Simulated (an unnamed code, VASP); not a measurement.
# Cross-check of BeTe between VASP and the unnamed code, part 2 of 2

Wanted: the spread between two codes on one cell, functional and k mesh. The structure shown is the end of the unnamed-code relaxation below.

VASP 6.6.1 and the unnamed code.

So far: The structure; the unnamed code: relaxation, HSE06.

### 3. VASP: single point, HSE06

Level of this step: HSE06; plane waves and PAW (Be, Te) (VASP).

The same cell, functional, mesh and smearing now go to VASP, with its own data sets.

Lines of VASP's logs that name or quote its potential files are left out.

The run reads the wave functions of an earlier VASP run, which isn't shown here.

The input, INCAR:

```
SYSTEM = BeTe
PREC = Accurate
ENCUT = 400
EDIFF = 1E-06
NELM = 100
ISMEAR = 0
SIGMA = 0.02
LREAL = .FALSE.
ALGO = Normal
LHFCALC = .TRUE.
AEXX = 0.25
GGA = PE
HFSCREEN = 0.208
LASPH = .TRUE.
NBANDS = 10
PRECFOCK = Fast
LORBIT = 11
LWAVE = .FALSE.
LCHARG = .FALSE.
KPAR = 8
ISIF = 2
```

The input, POSCAR:

```
BeTe
1.0
    0.0000000000      2.8157568905      2.8157568905
    2.8157568905      0.0000000000      2.8157568905
    2.8157568905      2.8157568905      0.0000000000
Be Te
1 1
Direct
    0.0000000000      0.0000000000      0.0000000000
    0.7500000000      0.7500000000      0.7500000000
```

The input, KPOINTS:

```
Automatic mesh
0
Gamma
6 6 6
0 0 0
```

The projector-augmented-wave data sets are Be and Te (PBE family, release 64).

Started as:

```console
$ mpirun -np 8 vasp_std
```

Numbers of over 12 decimals in the logs are rounded to 6 here.

What it wrote:

```text
[banner, memory and clock lines left out]
running    8 mpi-ranks, on    1 nodes
 distrk:  each k-point on    1 cores,    8 groups
 distr:  one band on    1 cores,    1 groups

 POSCAR found type information on POSCAR BeTe
 POSCAR found :  2 types and       2 ions
|                                                                             |
|           W    W    AA    RRRRR   N    N  II  N    N   GGGG   !!!           |
|           W    W   A  A   R    R  NN   N  II  NN   N  G    G  !!!           |
|           W    W  A    A  R    R  N N  N  II  N N  N  G       !!!           |
|           W WW W  AAAAAA  RRRRR   N  N N  II  N  N N  G  GGG   !            |
|           WW  WW  A    A  R   R   N   NN  II  N   NN  G    G                |
|           W    W  A    A  R    R  N    N  II  N    N   GGGG   !!!           |
|                                                                             |
|     For optimal performance we recommend to set                             |
|       NCORE = 2 up to number-of-cores-per-socket                            |
|     NCORE specifies how many cores store one orbital (NPAR=cpu/NCORE).      |
|     This setting can greatly improve the performance of VASP for DFT.       |
|     The default, NCORE=1 might be grossly inefficient on modern             |
|     multi-core architectures or massively parallel machines. Do your        |
|     Unfortunately you need to use the default for GW and RPA                |
|     calculations (for HF NCORE is supported but not extensively tested      |
|     yet).                                                                   |
|                                                                             |

 LDA part: xc-table for (Slater+PW92), standard interpolation
 found WAVECAR, reading the header
 POSCAR, INCAR and KPOINTS ok, starting setup
 FFT: planning ... GRIDC
 FFT: planning ... GRID_SOFT
 FFT: planning ... GRID
 reading WAVECAR
 the WAVECAR file was read successfully
 initial charge from wavefunction
 entering main loop
       N       E                     dE             d eps       ncg     rms          rms(c)
DAV:   1    -0.874899481959E+01   -0.87490E+01   -0.10332E+00   336   0.704E+00    0.102E+01
DAV:   2    -0.875252313516E+01   -0.35283E-02   -0.11483E-02   362   0.994E-01    0.645E+00
DAV:   3    -0.875190705898E+01    0.61608E-03   -0.77900E-04   368   0.151E-01    0.393E+00
DAV:   4    -0.875176341516E+01    0.14364E-03   -0.24515E-04   364   0.744E-02    0.236E+00
DAV:   5    -0.875172690904E+01    0.36506E-04   -0.42278E-05   368   0.316E-02    0.141E+00
DAV:   6    -0.875171683298E+01    0.10076E-04   -0.71095E-06   404   0.144E-02    0.843E-01
DAV:   7    -0.875171478980E+01    0.20432E-05   -0.22309E-06   370   0.835E-03    0.501E-01
DAV:   8    -0.875171550874E+01   -0.71894E-06   -0.68009E-07   230   0.493E-03
   1 F= -.87517155E+01 E0= -.87517155E+01  d E =-.169684E-33
```

Hardware: 8 MPI ranks of Intel Xeon Platinum 8488C (Sapphire Rapids), shared host.

From OUTCAR (step 3):

```text
ion  position               nearest neighbor table
   1  0.000  0.000  0.000-   2 2.44   2 2.44   2 2.44   2 2.44
   2  0.750  0.750  0.750-   1 2.44   1 2.44   1 2.44   1 2.44

  LATTYP: Found a face centered cubic cell.
 ALAT       =     5.6315137810

 Subroutine GETGRP returns: Found 24 space group operations
 (whereof 24 operations were pure point group operations)

The static configuration has the point symmetry T_d .

 Found     16 irreducible k-points:

   k-points           NKPTS =     16   k-points in BZ     NKDIM =    216   number of bands    NBANDS=     10

   dimension x,y,z NGX =    28 NGY =   28 NGZ =   28
   dimension x,y,z NGXF=    56 NGYF=   56 NGZF=   56

   ENCUT  =  400.0 eV  29.40 Ry    5.42 a.u.   6.49  6.49  6.49*2*pi/ulx,y,z

   NELECT =       8.0000    total number of electrons

 k-points in reciprocal lattice and weights: Automatic mesh
   0.00000000  0.00000000  0.00000000       0.005
   0.16666667  0.00000000  0.00000000       0.037
   0.33333333  0.00000000  0.00000000       0.037
   0.50000000  0.00000000  0.00000000       0.019
   0.16666667  0.16666667  0.00000000       0.028
   0.33333333  0.16666667  0.00000000       0.111
   0.50000000  0.16666667  0.00000000       0.111
  -0.33333333  0.16666667  0.00000000       0.111
  -0.16666667  0.16666667  0.00000000       0.056
[...]
-0.33333333  0.33333333  0.16666667       0.111
  -0.33333333  0.50000000  0.16666667       0.056

  exchange ACFDT corr.  =         0.00000000  see jH, gK, PRB 81, 115126

 average (electrostatic) potential at core
       1 -33.0020       2 -84.9791

 E-fermi :   4.7871

 k-point     1 :       0.0000    0.0000    0.0000
  band No.  band energies     occupation
      1      -8.8297      2.00000
      2       4.6209      2.00000
      3       4.6209      2.00000
      4       4.6209      2.00000
      5       9.0919      0.00000
      6       9.0919      0.00000
      7       9.0919      0.00000
      8       9.2121      0.00000
      9      13.9872      0.00000
    ...

 k-point     2 :       0.1667    0.0000    0.0000
  band No.  band energies     occupation
      1      -8.5406      2.00000
      2       2.4817      2.00000
      3       4.2221      2.00000
      4       4.2221      2.00000
      5       8.8863      0.00000
      6       9.6679      0.00000
      7       9.6679      0.00000
      8      11.3349      0.00000
      9      14.6268      0.00000
    ...

 k-point     3 :       0.3333    0.0000    0.0000
  band No.  band energies     occupation
      1      -7.8126      2.00000
      2      -0.2588      2.00000
      3       3.6328      2.00000
      4       3.6328      2.00000
      5       8.5726      0.00000
      6      10.1403      0.00000
      7      10.1403      0.00000
      8      13.4697      0.00000
      9      15.0240      0.00000
    ...

  Total       -0.0391467     -0.0391467     -0.0391467      0.0000000      0.0000000      0.0000000
  in kB       -1.4047202     -1.4047202     -1.4047202      0.0000000      0.0000000      0.0000000
  external PRESSURE =      -1.4047202 kB  Pullay stress =       0.0000000 kB

  energy-cutoff  :      400.00
  volume of cell :       44.65
      direct lattice vectors                 reciprocal lattice vectors
     0.000000000  2.815756890  2.815756890    -0.177572148  0.177572148  0.177572148
     2.815756890  0.000000000  2.815756890     0.177572148 -0.177572148  0.177572148
     2.815756890  2.815756890  0.000000000     0.177572148  0.177572148 -0.177572148

 POSITION                                       TOTAL-FORCE (eV/Angst)
 -----------------------------------------------------------------------------------
      0.00000      0.00000      0.00000         0.000000      0.000000      0.000000
      4.22364      4.22364      4.22364        -0.000000     -0.000000     -0.000000
 -----------------------------------------------------------------------------------
    total drift:                               -0.000000     -0.000000      0.000000

  FREE ENERGIE OF THE ION-ELECTRON SYSTEM (eV)
  ---------------------------------------------------
  free  energy   TOTEN  =        -8.7517155087 eV

  energy  without entropy=       -8.7517155087  energy(sigma->0) =       -8.75171551

 total charge
# of ion       s       p       d       tot
------------------------------------------
    1        0.368   0.565   0.000   0.933
    2        1.296   2.306   0.034   3.635
--------------------------------------------------
tot          1.664   2.871   0.034   4.568

[... 3 further parts left out ...]
```

The run ends at a pressure of -0.14 GPa.

### 4. Side by side

Known differences besides the potentials themselves: exact exchange at q = 0 is treated differently, which shows on coarse meshes; VASP keeps PBE cores, the unnamed code makes them for the functional; the data sets hold 18 valence electrons in the unnamed code (on its default PAW (the set named soft_2) files) and 8 in VASP; the cutoff is 420 eV in the unnamed code and 400 eV in VASP; the unnamed code's pressure holds a Pulay correction, VASP's none; VASP takes a coarser grid for exact exchange (PRECFOCK = Fast). Total energies have different zeros and are not compared.

Compared:

```csv
quantity,unnamed code,VASP,difference
pressure (GPa),-0.01,-0.14,+0.13
gap on the k mesh (eV),2.660,2.637,+0.023
```

A gap on the mesh is an upper bound, since the band edges may lie between its points.

### 5. What came out

| Item | Value |
| --- | --- |
| difference in gap on the k mesh (single point, HSE06) | 0.023 eV |

What this shows: The difference in gap on the k mesh is 0.023 eV (single point, HSE06), within the 0.08 eV picked in this series as the mark of a large difference. The data sets hold unlike numbers of valence electrons (18 in the unnamed code and 8 in VASP), so part of the differences may come from the potentials. 1 further pair of this series is not shown here. How closely two codes agree says nothing of how well the functional describes the real material.

[Lines on the potential files, build, host, timing and source positions are cut from VASP's logs without a mark.]

[Logs are printed without paths, hosts, clocks, repeated set-up lines and the standing remarks that a program may print on its own settings, such as how far it seeks lower states.]

[Hosts, paths, dates, database ids (printed as entryN), source tags and the programs' standing remarks are cut or masked in the printed files.]

[VASP runs that did not converge can be left out without a line of their own.]
